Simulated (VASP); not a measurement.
An input for VASP 6.6.1 (Pa):

Contents of run.py:

```python
from ase.calculators.vasp import Vasp
from ase.io import read
from ase.optimize import BFGSLineSearch

atoms = read('Pa.xyz')
calc = Vasp(
    directory='calc',
    xc='r2scan',
    pp='PBE',
    setups='materialsproject',
    prec='Accurate',
    encut=520,
    ediff=1e-06,
    sigma=0.01,
    lreal=False,
    lasph=True,
    nelm=67,
    algo='Normal',
    isif=2,
    lwave=False,
    lcharg=False,
    magmom=[[0.0, 0.0, 0.0]],
    lorbit=11,
    lsorbit=True,
    gga_compat=False,
    lmaxmix=6,
    ldautype=2,
    ldauprint=1,
    lmixtau=True,
    ivdw=13,
    vdw_s6=1.0,
    vdw_s8=0.6018749,
    vdw_a1=0.51559235,
    vdw_a2=5.77342911,
    ismeer=0,
    ldau_luj={'Pa': {'L': 3, 'U': 5, 'J': 0}},
    kpts=[8, 8, 8],
    gamma=True,
)
atoms.calc = calc
opt = BFGSLineSearch(atoms, trajectory='relax.traj')
converged = opt.run(fmax=0.02, steps=30)
print('converged:', converged)

print('energy (eV):', atoms.get_potential_energy())
print('free energy (eV):', atoms.get_potential_energy(force_consistent=True))
print('forces (eV/A):')
print(atoms.get_forces())
print('stress (eV/A^3, Voigt):', atoms.get_stress())
print('Fermi level (eV):', calc.get_fermi_level())
print('cell (A, degrees):', atoms.cell.cellpar())
print('volume (A^3):', atoms.get_volume())
print('scaled positions:')
print(atoms.get_scaled_positions())
```

File Pa.xyz:

```xyz
1
Lattice="-1.9557310000 1.9965120000 1.5717580000 1.9814460000 -1.9779950000 1.5804840000 1.9782210000 2.0004850000 -1.5493130000" Properties=species:S:1:pos:R:3 pbc="T T T"
Pa    -0.0394291751     -0.0069152516     -0.0762163758
```

Potentials or basis: VASP PAW PBE potentials, release 64 (Pa).

Run with:

```console
$ python run.py
```

Question: Does this run start?

Answer: The run stopped without a result. It printed:

Output:

```text
Traceback (most recent call last):
  ...
TypeError: unsupported format string passed to numpy.ndarray.__format__
```

Time and hardware: the r2SCAN+D4+U relaxation with spin-orbit coupling behind this lasted 3.2 s of wall time on one MPI rank of Intel Xeon Platinum 8559C (Emerald Rapids). The host was shared, so the time is rough.
